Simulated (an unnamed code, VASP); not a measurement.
# HfN in two plane-wave programs, part 2 of 2

Wanted: the spread between two codes on one cell, functional and k mesh. The cell is taken from a series of runs on this material, whose earlier steps may have relaxed, scaled, displaced or heated it; both programs get it as it stands.

VASP 6.6.1 and the unnamed code.

So far: Set-up; VASP: zone-centre phonons, PBEsol.

## 3. The unnamed code: zone-centre phonons, PBEsol

Level of this step: the unnamed code beside VASP: Kohn-Sham DFT, plane waves, PBEsol (unnamed code).

The unnamed code runs on its PAW soft_1 files.

The same cell, functional, mesh and smearing now go to the unnamed code, which takes its cutoff from its data sets.

Contents of input.yaml:

```yaml
crystal:
  lattice:
    - [0.0, 2.2283063501, 2.2583114813]
    - [2.2283063501, 0.0, 2.2583114813]
    - [2.2283063501, 2.2283063501, 0.0]
  atoms:
    - { symbol: "N", position: [0.5, 0.5, 0.5] }
    - { symbol: Hf, position: [0.0, 0.0, 0.0] }
kpoints:
  mp_grid: { grid: [16, 16, 16] }
hamiltonian:
  xc: pbesol
  pseudopotentials: { kind: paw, paw: { folder: soft_1 }, xc_functional: pbe }
scf:
  occupations: { method: methfessel_paxton, width: 0.2 }
output:
  eigenvalues: true
phonons:
  method: dfpt
```

On the command line:

```bash
> dft run input.yaml --threads 4 --pin off --max-ram 10240MiB --backend cpu --events-out ev --progress --plain --runs-dir out
```

Numbers of over 12 decimals in the logs are rounded to 6 here.

Output:

```text
zone centre: on kpoints.mp_grid the ground state, and the responses unless they are solved on pairs of k-points, stand on 621 of the mesh's 4096 k-points, reduced under 8 symmetry operations, with k and −k counted as one. Each operation leaves every solved displacement unchanged or reverses it
Engine: dft, aarch64-unknown-linux-gnu
Pseudopotentials: kind: paw
Pseudopotential: N, paw, valence charge 5, recommended cutoff 420 eV (normal), soft_1/N.paw
Pseudopotential: Hf, paw, valence charge 26, recommended cutoff 420 eV (normal), soft_1/Hf.paw
Functional definition: PBEsol
  exchange = pbesol_x
  correlation = pbesol_c
Crystal: 2 atoms, lattice volume = 22.427 Å³
Basis set: ecut = 420 eV, 427 PW (Γ), exchange–correlation on 48×48×48 points (8 copies of the dense FFT grid, shifted against one another)
Bands: 20, of which v1, the nominal top of the filled ones, is band 16 counted from 1 (15 counted from 0)
Symmetry: 16 space group operations
k-points: 621 of 4096 (irreducible under 8 space group operations)
Non-local potential: N, projectors of the file, l = 0: 2, l = 1: 2, l = 2: 1
Non-local potential: Hf, projectors of the file, l = 0: 3, l = 1: 2, l = 2: 2, l = 3: 3
PAW form: soft (Blöchl's): semilocal exchange-correlation on the pseudo side does not see the compensation charge
PAW frozen core: N, regenerated for the run's functional, and the local potential with it (the file was generated under x = pbe(κ = 0.804, μ = 0.219515), c = pbe(β = 0.066725))
PAW frozen core: Hf, regenerated for the run's functional, and the local potential with it (the file was generated under x = pbe(κ = 0.804, μ = 0.219515), c = pbe(β = 0.066725))
PAW one-centre angular grid: N, 110 points (default); XC on 64 Gauss nodes
PAW one-centre angular grid: Hf, 590 points (default); XC on 64 Gauss nodes
Initial density: superposition of atomic densities (chi_scale 0.1, normalization cell, long waves kept (reshape's long-wave potential 0.00 eV rms))
Initial wavefunctions: pseudopotential atomic-orbital guess
Functional: x = pbesol(κ = 0.804, μ = 0.123457), c = pbesol(β = 0.046)
SCF iter   1: F=—  HF=-15981.045302 eV  |F-HF|=—  |Δ(HF+E_count)|=         —  Δρ=4.74e-2  dr2=2.73e-1  ethr=3.10e-3  ⟨swp⟩=4.8  Hψ=53391  notcnv=0
preconditioner: auto → Kerker (q_TF=auto, 2.880 Å⁻¹)  [metal: Δε(μ)=0.011 eV  Ē_g=19.160 eV  σ=0.200 eV  W_gap=0.05  n_scr=14 (ndim 8)  ℏωp=42.2 eV  f_vac=0.000  D(μ)=0.55/eV (n_scr^D=0)]
SCF iter   2: F=—  HF=-15981.022290 eV  |F-HF|=—  |Δ(HF+E_count)|=   2.30e-2  S|Δr|=    0.00e0  Δρ=2.89e-2  dr2=8.06e-2  ethr=8.80e-4  ⟨swp⟩=1.2  Hψ=17504  notcnv=0
SCF iter   3: F=—  HF=-15981.014157 eV  |F-HF|=—  |Δ(HF+E_count)|=   8.13e-3  S|Δr|=    0.00e0  Δρ=6.18e-3  dr2=8.02e-3  ethr=2.60e-4  ⟨swp⟩=1.0  Hψ=12280  notcnv=0
SCF iter   4: F=—  HF=-15981.012689 eV  |F-HF|=—  |Δ(HF+E_count)|=   1.47e-3  S|Δr|=    0.00e0  Δρ=1.53e-3  dr2=3.12e-4  ethr=2.59e-5  ⟨swp⟩=2.2  Hψ=18361  notcnv=0
SCF iter   5: F=—  HF=-15981.012715 eV  |F-HF|=—  |Δ(HF+E_count)|=   2.59e-5  S|Δr|=    0.00e0  Δρ=9.99e-4  dr2=1.34e-4  ethr=1.01e-6  ⟨swp⟩=2.3  Hψ=22545  notcnv=0
SCF iter   6: F=—  HF=-15981.012622 eV  |F-HF|=—  |Δ(HF+E_count)|=   9.28e-5  S|Δr|=    0.00e0  Δρ=2.56e-4  dr2=8.02e-6  ethr=4.31e-7  ⟨swp⟩=2.9  Hψ=25328  notcnv=0
SCF iter   7: F=—  HF=-15981.012625 eV  |F-HF|=—  |Δ(HF+E_count)|=   2.63e-6  S|Δr|=    0.00e0  Δρ=4.39e-5  dr2=2.75e-7  ethr=2.59e-8  ⟨swp⟩=2.2  Hψ=18815  notcnv=0
SCF iter   8: F=—  HF=-15981.012623 eV  |F-HF|=—  |Δ(HF+E_count)|=   1.19e-6  S|Δr|=    0.00e0  Δρ=1.46e-5  dr2=4.85e-8  ethr=8.89e-10  ⟨swp⟩=2.3  Hψ=21029  notcnv=0
SCF iter   9: F=—  HF=-15981.012623 eV  |F-HF|=—  |Δ(HF+E_count)|=   1.40e-8  S|Δr|=    0.00e0  Δρ=3.13e-6  dr2=1.44e-9  ethr=1.57e-10  ⟨swp⟩=2.1  Hψ=19460  notcnv=0
SCF iter  10: F=—  HF=-15981.012623 eV  |F-HF|=—  |Δ(HF+E_count)|=  5.33e-10  S|Δr|=    0.00e0  Δρ=3.89e-7  dr2=2.51e-11  ethr=4.65e-12  ⟨swp⟩=2.3  Hψ=22543  notcnv=0
SCF iter  11: F=-15981.012623 eV  HF=-15981.012623 eV  |F-HF|=1.09e-11  |Δ(HF+E_count)|=    0.00e0  S|Δr|=    0.00e0  Δρ=5.77e-8  dr2=5.27e-13  ethr=1.00e-12  ⟨swp⟩=7.7  Hψ=68493  notcnv=0
SCF 1 converged in 11 iterations: F = -15981.012623 eV  dr2 = 5.27e-13
  greatest PAW one-centre occupation: 0.998 electrons in one spin orbital (limit 2), on the Hf atom at site 1 (counted from 0), in its partial waves of l = 0
DFPT response loops at Γ: preconditioner auto → Kerker (q_TF=auto, 2.880 Å⁻¹) (partly filled bands, converged f_vac=0.000); β = 1.00, the filter's whole step (`scf.mixing.beta` (0.50) is not read by the response loops under this deck's `scf.mixing.preconditioner`; to damp them name `kerker` or `kerker_dos`, under which they read `scf.mixing.beta`, and type it under 1.00, their step now; both keys bind the ground state too); Broyden in place of MSR1
SCF converged after 11 iterations
Stability not checked: this state was not tested for a lower state beside it, because cold or Methfessel-Paxton smearing, or corrected tetrahedra, fill the levels in a way that the test cannot read (fill_not_monotonic; see scf.lower_state_search)
Free energy (F): -15981.012623 eV
Harris-Foulkes:  -15981.012623 eV  (|F-HF|=1.09e-11)
Internal energy: -15981.012515 eV  (E = F + TS)
E sigma→0 (E₀):  -15981.012596 eV
Entropy (-TS):   -0.000108 eV (-0.054 meV/atom)
Fermi energy:    22.642845 eV
Step filling:    the computed levels leave a gap of 0.0131 eV = 0.1 smearing widths at the electron count; against every level under it full and every level over it empty, smearing changes F+E_penalty+E_count by -0.170 meV and its σ→0 estimate by -0.143 meV
--- Per-component energies (eV) ---
  E_band       = 146.137802
  E_kinetic    = 541.018753
  E_local      = -5869.716680  (includes V_loc(G=0)·N_el)
  E_nonlocal   = 103.136278
  E_hartree    = 2894.861808
  E_xc         = -325.491325
  E_vxc        = -332.413823  (∫ρ·V_xc dr)
  E_paw        = -7701.341797  (= ΣΔE_a)
  E_vpaw       = -85.611286  (= ΣTr[D̂ρ^β])
  E_aug_tail   = 0.001006  (compensation charges beyond the density's cutoff)
  E_ewald      = -5624.759714
  E_core_change = 1.279155  (= ΣΔE_core)
  E_smearing   = -0.000108  (= −TS)
  E_closure    = -0.000000  (closes the sum)
  Σ components = -15981.012623   (vs F -15981.012623, Δ=0.00e0)
--- Band table (eV; the first three rows and the last of 621) ---
  k-point 0: bands = [... 12 lower, 19.6715, 19.7447, 19.7447, 22.1195, 22.2754, 22.2754, 24.3269, 24.7239]
  k-point 1: bands = [... 12 lower, 19.2862, 19.4422, 19.4854, 22.2724, 22.4061, 22.4147, 24.6415, 25.0519]
  k-point 2: bands = [... 12 lower, 18.3505, 18.8422, 18.8900, 22.5692, 22.7201, 22.7783, 25.4419, 25.8968]
  k-point 620: bands = [... 12 lower, 17.1277, 18.6711, 19.0670, 19.0670, 26.8475, 28.3686, 28.3686, 28.5493]
--- Phonons (Γ-DFPT): 4 representative perturbations + reference, on 621 of 4096 k-points (Σ response iterations 12) ---
  k mesh reduced under 8 symmetry operations, with k and −k counted as one. Each operation leaves every solved displacement unchanged or reverses it
  ASR residual: 2.457e-5 → 0.000e0 eV/Å²; symmetrization residual: 1.819e-6 eV/Å²
  ASR residual per site (eV/Å²): 2.46e-5 1.45e-5
  Γ frequencies (cm⁻¹): 0.00 0.00 0.00 490.67 531.91 531.91
  non-analytic LO–TO correction: not included (Born effective charges unavailable; polar crystals: no LO–TO splitting at Γ)
```

It took 37 s on 4 threads of Arm Neoverse V1, shared host; peak memory 1.1 GiB.

Reading the cycles: dr2 is the Hartree energy of the density residual (eV), the measure of convergence; HF is the Harris–Foulkes estimate of the energy, which meets the free energy F at convergence.

## 4. Comparison

Known differences besides the potentials themselves: the data sets hold 31 valence electrons in the unnamed code (on its PAW soft_1 files) and 15 in VASP; the cutoff is 420 eV in the unnamed code and 600 eV in VASP; the unnamed code makes its cores anew for this functional, VASP keeps those of its PBE data sets. Total energies have different zeros and are not compared.

Compared:

| quantity | unnamed code | VASP | difference |
| --- | --- | --- | --- |
| optical mode 1 (cm⁻¹) | 490.7 | 492.6 | -0.40 % |
| optical mode 2 to 3 (cm⁻¹) | 531.9 | 534.1 | -0.41 % |

Modes are paired by rising frequency, not by their patterns, so a pair may set unlike modes beside each other; they are those without the splitting of longitudinal modes.

## 5. What came out

```
r.m.s. difference of the optical zone-centre modes, each program's sorted by frequency (zone-centre phonons, PBEsol) : 2.1 cm⁻¹
```

**Reading.** The r.m.s. difference of the optical zone-centre modes, each program's sorted by frequency is 2.1 cm⁻¹ (zone-centre phonons, PBEsol). The data sets hold unlike numbers of valence electrons (31 in the unnamed code and 15 in VASP), so part of the differences may come from the potentials. Such differences can come from data sets, numerical settings and the points named under the comparisons, not from the functional's error against experiment.

[Lines on the potential files, build, host, timing and source positions are cut from VASP's logs without a mark.]

[Logs are printed without paths, hosts, clocks, repeated set-up lines and the standing remarks that a program may print on its own settings, such as how far it seeks lower states.]

[Hosts, paths, dates, database ids (printed as entryN), source tags and the programs' standing remarks are cut or masked in the printed files.]

[VASP runs that did not converge can be left out without a line of their own.]
